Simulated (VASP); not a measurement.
# How SCF threshold and k-mesh change a VASP run on BaNi2P2

Aim: find how far the SCF threshold and k-mesh must be pushed for BaNi2P2, and what that costs. The series runs use PBEsol. The SCF threshold tried: EDIFF = 0.01; EDIFF = 0.001; EDIFF = 1E-04; EDIFF = 1E-05; EDIFF = 1E-06; EDIFF = 1E-08. The k-mesh tried: 2 2 2; 3 3 3; 4 4 4; 5 5 5; 7 7 7; 9 9 9; 11 11 11. The start is a computed cell from the Materials Project.

Method: PBEsol, spin-polarised from a ferromagnetic start; plane waves and PAW (Ba_sv, Ni, P), in VASP 6.6.1.

Most raw output is cut from this account.

### 1. Starting point

The structure is tetragonal, space group I4/mmm (No. 139). Conventional cell: a = 3.909 Å, b = 3.909 Å, c = 12.082 Å, α = 90.00°, β = 90.00°, γ = 90.00°. Nearest to Ba lie 10 P at 3.38 to 4.10 Å and 8 Ni at 3.60 Å and 4 Ba at 3.91 Å. Ni has 4 P at 2.23 Å and 4 Ni at 2.76 Å and 4 Ba at 3.60 Å nearest. P has 4 Ni at 2.23 Å and 5 Ba at 3.38 to 4.10 Å and 9 P at 3.51 to 3.91 Å nearest. Farther neighbours are not listed.

As a file:

```
Ba Ni P
1.0
    -3.90949    0.00000    0.00000
     0.00000    3.90949    0.00000
     1.95475   -1.95475   -6.04113
Ba Ni P
1 2 2
Cartesian
  0.0000 0.0000 0.0000
  -1.9547 0.0000 -3.0206
  0.0000 1.9547 -3.0206
  0.0000 0.0000 -4.0987
  -1.9547 1.9547 -1.9425
```

### 2. SCF threshold: EDIFF = 0.01

EDIFF stops the electronic loop; forces need it tighter than energies do. PBEsol restores the gradient expansion of exchange and is tuned for the cells of solids.

Input file INCAR:

```
SYSTEM = BaNi2P2
PREC = Accurate
ENCUT = 400
EDIFF = 0.01
NELM = 100
ISMEAR = -1
SIGMA = 0.05
LREAL = .FALSE.
ALGO = Normal
GGA = PS
NBANDS = 30
ISPIN = 2
MAGMOM = 0 1 1 0 0
LASPH = .TRUE.
LMAXMIX = 4
LORBIT = 11
LWAVE = .FALSE.
LCHARG = .FALSE.
KPAR = 4
ISIF = 2
```

Input file POSCAR:

```
BaNi2P2
1.0
   -3.9094938842      0.0000000000      0.0000000000
    0.0000000000      3.9094938842      0.0000000000
    1.9547469421     -1.9547469421     -6.0411301560
Ba Ni P
1 2 2
Direct
    0.0000000000      0.0000000000      0.0000000000
    0.7500000000      0.2500000000      0.5000000000
    0.2500000000      0.7500000000      0.5000000000
    0.3392298700      0.3392298700      0.6784597400
    0.6607701300      0.6607701300      0.3215402600
```

Input file KPOINTS:

```
Automatic mesh
0
Gamma
7 7 7
0 0 0
```

The projector-augmented-wave data sets are Ba_sv, Ni and P (PBE family, release 64).

Run with:

```console
mpirun -np 4 vasp_std
```

Elapsed: 25 s, on 4 MPI ranks of Intel Xeon Platinum 8488C (Sapphire Rapids), shared host; peak memory 1.1 GiB; 94 s of CPU time.

The moments of the start collapse, so the state is non-magnetic; other starts or orders were not tried. Harder data sets than Ba_sv exist (the GW ones), and pressures, volumes and forces can shift noticeably with them. The PAW data sets were made with PBE, which is usual practice but a small mismatch for other functionals.

This step gave:

```
SCF cycles                                        : 11
electrons                                         : 40
bands                                             : 30
irreducible k-points                              : 40
symmetry operations                               : 16
free energy (TOTEN)                               : -30.10 eV
energy at zero smearing                           : -30.08 eV
Fermi energy                                      : 6.318 eV
pressure                                          : -2.438 GPa
moment of the cell, from the last line of the log : -0.0095 μB
metallic                                          : yes
```

Spin moment in the PAW sphere by atom:

```csv
atom,spin moment in the PAW sphere (μB)
Ba1,0.0000
Ni2,-0.0030
Ni3,-0.0030
P4,0.0010
P5,0.0010
```

The series starts at -6.0166 eV an atom and -2.44 GPa, after 11 cycles in 25 s.

### 3. SCF threshold: EDIFF = 0.001

INCAR, as its differences from that of step 2:

```diff
@@ -3,3 +3,3 @@
 ENCUT = 400
-EDIFF = 0.01
+EDIFF = 0.001
 NELM = 100
```

POSCAR is that of step 2.

KPOINTS is that of step 2.

Run with:

```console
mpirun -np 4 vasp_std
```

Run time: 26 s. Hardware: 4 MPI ranks; peak memory 1.1 GiB.

Against the run before the energy moves by -0.04 meV an atom and the pressure by -0.28 GPa, after 11 cycles in 26 s.

### 4. SCF threshold: EDIFF = 1E-04

INCAR, as its differences from that of step 3:

```diff
@@ -3,3 +3,3 @@
 ENCUT = 400
-EDIFF = 0.001
+EDIFF = 1E-04
 NELM = 100
```

POSCAR is that of step 3.

KPOINTS is that of step 3.

Run with:

```console
mpirun -np 4 vasp_std
```

The job ended after 31 s (4 MPI ranks; peak memory 1.1 GiB).

Against the run before the energy moves by +0.07 meV an atom and the pressure by +0.55 GPa, after 13 cycles in 31 s.

### 5. SCF threshold: EDIFF = 1E-05

INCAR, as its differences from that of step 4:

```diff
@@ -3,3 +3,3 @@
 ENCUT = 400
-EDIFF = 1E-04
+EDIFF = 1E-05
 NELM = 100
```

POSCAR is that of step 4.

KPOINTS is that of step 4.

Run with:

```console
mpirun -np 4 vasp_std
```

It took 36 s on 4 MPI ranks; peak memory 1.1 GiB.

Against the run before the energy stays within 0.01 meV an atom; the pressure moves by -0.10 GPa, after 15 cycles in 36 s.

### 6. SCF threshold: EDIFF = 1E-06

INCAR, as its differences from that of step 5:

```diff
@@ -3,3 +3,3 @@
 ENCUT = 400
-EDIFF = 1E-05
+EDIFF = 1E-06
 NELM = 100
```

POSCAR is that of step 5.

KPOINTS is that of step 5.

Run with:

```console
mpirun -np 4 vasp_std
```

Elapsed: 37 s, on 4 MPI ranks; peak memory 1.1 GiB; 2.4 min of CPU time.

Against the run before the energy stays within 0.01 meV an atom; the pressure moves by +0.01 GPa, after 15 cycles in 37 s.

### 7. SCF threshold: EDIFF = 1E-08

INCAR, as its differences from that of step 6:

```diff
@@ -3,3 +3,3 @@
 ENCUT = 400
-EDIFF = 1E-06
+EDIFF = 1E-08
 NELM = 100
```

POSCAR is that of step 6.

KPOINTS is that of step 6.

Run with:

```console
mpirun -np 4 vasp_std
```

Elapsed: 45 s, on 4 MPI ranks; peak memory 1.2 GiB.

Against the run before the energy stays within 0.01 meV an atom; the pressure moves by -0.19 GPa, after 19 cycles in 45 s.

### 8. The SCF threshold series as a table

This step: convergence of PBEsol results with the threshold; plane waves and PAW (VASP 6.6.1).

This step runs nothing: it gathers the runs above.

Differences are taken from the run with EDIFF = 1E-08. Results of the series, by row:

```
      setting     status  energy less the reference (meV/atom)  pressure (GPa)  largest force difference (meV/Å)  moment (μB)  SCF cycles  wall time (s)
 EDIFF = 0.01  converged                              -0.03165          -2.438                             1.294      -0.0095          11             25
EDIFF = 0.001  converged                              -0.06765          -2.723                              9.68       -0.012          11             26
EDIFF = 1E-04  converged                              -4.30e-4          -2.176                             0.375      7.00e-4          13             31
EDIFF = 1E-05  converged                             -0.001216          -2.276                             1.472      5.00e-4          15             36
EDIFF = 1E-06  converged                              -0.00127          -2.263                             0.844      6.00e-4          15             37
EDIFF = 1E-08  converged                                     0          -2.456                                 0     -1.00e-4          19             45
```

### 9. K-mesh: 2 2 2

This step: PBEsol, spin-polarised from a ferromagnetic start; plane waves and PAW (Ba_sv, Ni, P) (VASP 6.6.1).

The sum over the zone converges with the mesh, fast for insulators and slowly for metals.

INCAR, as its differences from that of step 7:

```diff
@@ -3,3 +3,3 @@
 ENCUT = 400
-EDIFF = 1E-08
+EDIFF = 1E-06
 NELM = 100
@@ -18,3 +18,3 @@
 LCHARG = .FALSE.
-KPAR = 4
+NCORE = 4
 ISIF = 2
```

POSCAR is that of step 7.

Input file KPOINTS:

```
Automatic mesh
0
Gamma
2 2 2
0 0 0
```

Run with:

```console
mpirun -np 4 vasp_std
```

Elapsed: 8 s, on 4 MPI ranks; peak memory 0.51 GiB.

The magnetic state follows from one typed start and may not be the lowest.

This step gave:

```yaml
irreducible_k_points: 4
free_energy_toten: -30.01 eV
energy_at_zero_smearing: -29.98 eV
fermi_energy: 6.604 eV
pressure: -3.207 GPa
moment_of_the_cell_from_the_last_line_of_the_log: 0.7537 μB
```

Spin moment in the PAW sphere by atom:

```csv
atom,spin moment in the PAW sphere (μB)
Ba1,0.082
Ni2,0.154
Ni3,0.154
P4,0.052
P5,0.052
```

The series starts at -5.9957 eV an atom and -3.21 GPa, after 19 cycles in 8 s.

### 10. K-mesh: 3 3 3

INCAR, as its differences from that of step 9:

```diff
@@ -18,3 +18,4 @@
 LCHARG = .FALSE.
-NCORE = 4
+KPAR = 2
+NCORE = 2
 ISIF = 2
```

POSCAR is that of step 9.

Input file KPOINTS:

```
Automatic mesh
0
Gamma
3 3 3
0 0 0
```

Run with:

```console
mpirun -np 4 vasp_std
```

Run time: 9.4 s. Hardware: 4 MPI ranks; peak memory 0.7 GiB.

Against the run before the energy moves by -14.98 meV an atom and the pressure by +0.87 GPa, after 16 cycles in 9.4 s.

### 11. K-mesh: 4 4 4

INCAR, as its differences from that of step 10:

```diff
@@ -18,4 +18,3 @@
 LCHARG = .FALSE.
-KPAR = 2
-NCORE = 2
+KPAR = 4
 ISIF = 2
```

POSCAR is that of step 10.

Input file KPOINTS:

```
Automatic mesh
0
Gamma
4 4 4
0 0 0
```

Run with:

```console
mpirun -np 4 vasp_std
```

Wall time 20 s (4 MPI ranks); peak memory 0.93 GiB; 77 s of CPU time.

Against the run before the energy moves by -5.27 meV an atom and the pressure by -0.25 GPa, after 17 cycles in 20 s.

### 12. K-mesh: 5 5 5

INCAR is that of step 11.

POSCAR is that of step 11.

Input file KPOINTS:

```
Automatic mesh
0
Gamma
5 5 5
0 0 0
```

Run with:

```console
mpirun -np 4 vasp_std
```

Wall time 26 s (4 MPI ranks); peak memory 0.96 GiB; 99 s of CPU time.

Against the run before the energy moves by +4.05 meV an atom and the pressure by +0.14 GPa, after 17 cycles in 26 s.

### 13. K-mesh: 7 7 7

INCAR is that of step 12.

POSCAR is that of step 12.

Input file KPOINTS:

```
Automatic mesh
0
Gamma
7 7 7
0 0 0
```

Run with:

```console
mpirun -np 4 vasp_std
```

Wall time 35 s (4 MPI ranks); peak memory 1.1 GiB.

Against the run before the energy moves by -4.67 meV an atom and the pressure by +0.18 GPa, after 15 cycles in 35 s.

### 14. K-mesh: 9 9 9

INCAR is that of step 13.

POSCAR is that of step 13.

Input file KPOINTS:

```
Automatic mesh
0
Gamma
9 9 9
0 0 0
```

Run with:

```console
mpirun -np 4 vasp_std
```

The job ended after 65 s (4 MPI ranks; peak memory 1.5 GiB; 4.3 min of CPU time).

Against the run before the energy moves by -0.92 meV an atom and the pressure by -0.20 GPa, after 17 cycles in 65 s.

### 15. K-mesh: 11 11 11

INCAR is that of step 14.

POSCAR is that of step 14.

Input file KPOINTS:

```
Automatic mesh
0
Gamma
11 11 11
0 0 0
```

Run with:

```console
mpirun -np 4 vasp_std
```

The job ended after 1.8 min (4 MPI ranks; peak memory 1.9 GiB; 7.3 min of CPU time).

Against the run before the energy moves by +0.74 meV an atom while the pressure stays within 0.01 GPa, after 17 cycles in 1.8 min.

### 16. The k-mesh series as a table

This step: convergence of PBEsol results with the mesh; plane waves and PAW (VASP 6.6.1).

No new run; the numbers come from the runs before.

Differences are taken from the run with 11 11 11. Results of the series, by row:

```
 setting     status  energy less the reference (meV/atom)  pressure (GPa)  largest force difference (meV/Å)  moment (μB)  SCF cycles  wall time (s)
   2 2 2  converged                                 21.05          -3.207                             424.6       0.7537          19              8
   3 3 3  converged                                 6.069          -2.332                             72.94       0.5815          16            9.4
   4 4 4  converged                                0.8022          -2.578                             39.61            0          17             20
   5 5 5  converged                                 4.855          -2.441                             57.87      4.00e-4          17             26
   7 7 7  converged                                0.1809          -2.263                             12.67      6.00e-4          15             35
   9 9 9  converged                                -0.743          -2.465                             11.36      1.00e-4          17             65
11 11 11  converged                                     0          -2.461                                 0      1.00e-4          17            110
```

### 17. Outcome

```
SCF threshold from which the energy stays within 10 meV/atom of the reference : EDIFF = 0.01
SCF threshold from which the energy stays within 1 meV/atom of the reference  : EDIFF = 0.01
SCF threshold from which the pressure stays within 0.2 GPa of the reference   : EDIFF = 1E-05
spread of the pressure over the SCF threshold                                 : 0.547 GPa
spread of the energy over the SCF threshold                                   : 0.0676 meV/atom
k-mesh from which the energy stays within 10 meV/atom of the reference        : 3 3 3
k-mesh from which the energy stays within 1 meV/atom of the reference         : 7 7 7
k-mesh from which the pressure stays within 0.2 GPa of the reference          : 3 3 3
spread of the pressure over the k-mesh                                        : 0.943 GPa
spread of the energy over the k-mesh                                          : 21.8 meV/atom
```

What this shows: From EDIFF = 0.01 on, the energy stays within 1 meV an atom of the reference, at 56 % of its time. The pressure holds within 0.2 GPa from EDIFF = 1E-05 on. The loosest stop saves 8 of 19 cycles and costs -0.0 meV an atom, +0.02 GPa, 1.3 meV/Å in forces. From 7 7 7 on, the energy stays within 1 meV an atom of the reference, at 32 % of its time. The pressure holds within 0.2 GPa from 3 3 3 on. The energy swings above and below the reference, since the sum over k-points is not variational. A metal's Fermi surface slows this convergence. Differences are taken from the run with 11 11 11, which is itself not the exact limit.

[Lines on the potential files, build, host, timing and source positions are cut from VASP's logs without a mark.]

[Logs are printed without paths, hosts, clocks, repeated set-up lines and the standing remarks that a program may print on its own settings, such as how far it seeks lower states.]

[Hosts, paths, dates, database ids (printed as entryN), source tags and the programs' standing remarks are cut or masked in the printed files.]

[A measured line is paired with the nearest computed mode of its activity, which favours agreement.]

[In band tables of VASP the shares of atoms and orbitals are scaled to a sum of 1 inside the atoms' spheres.]
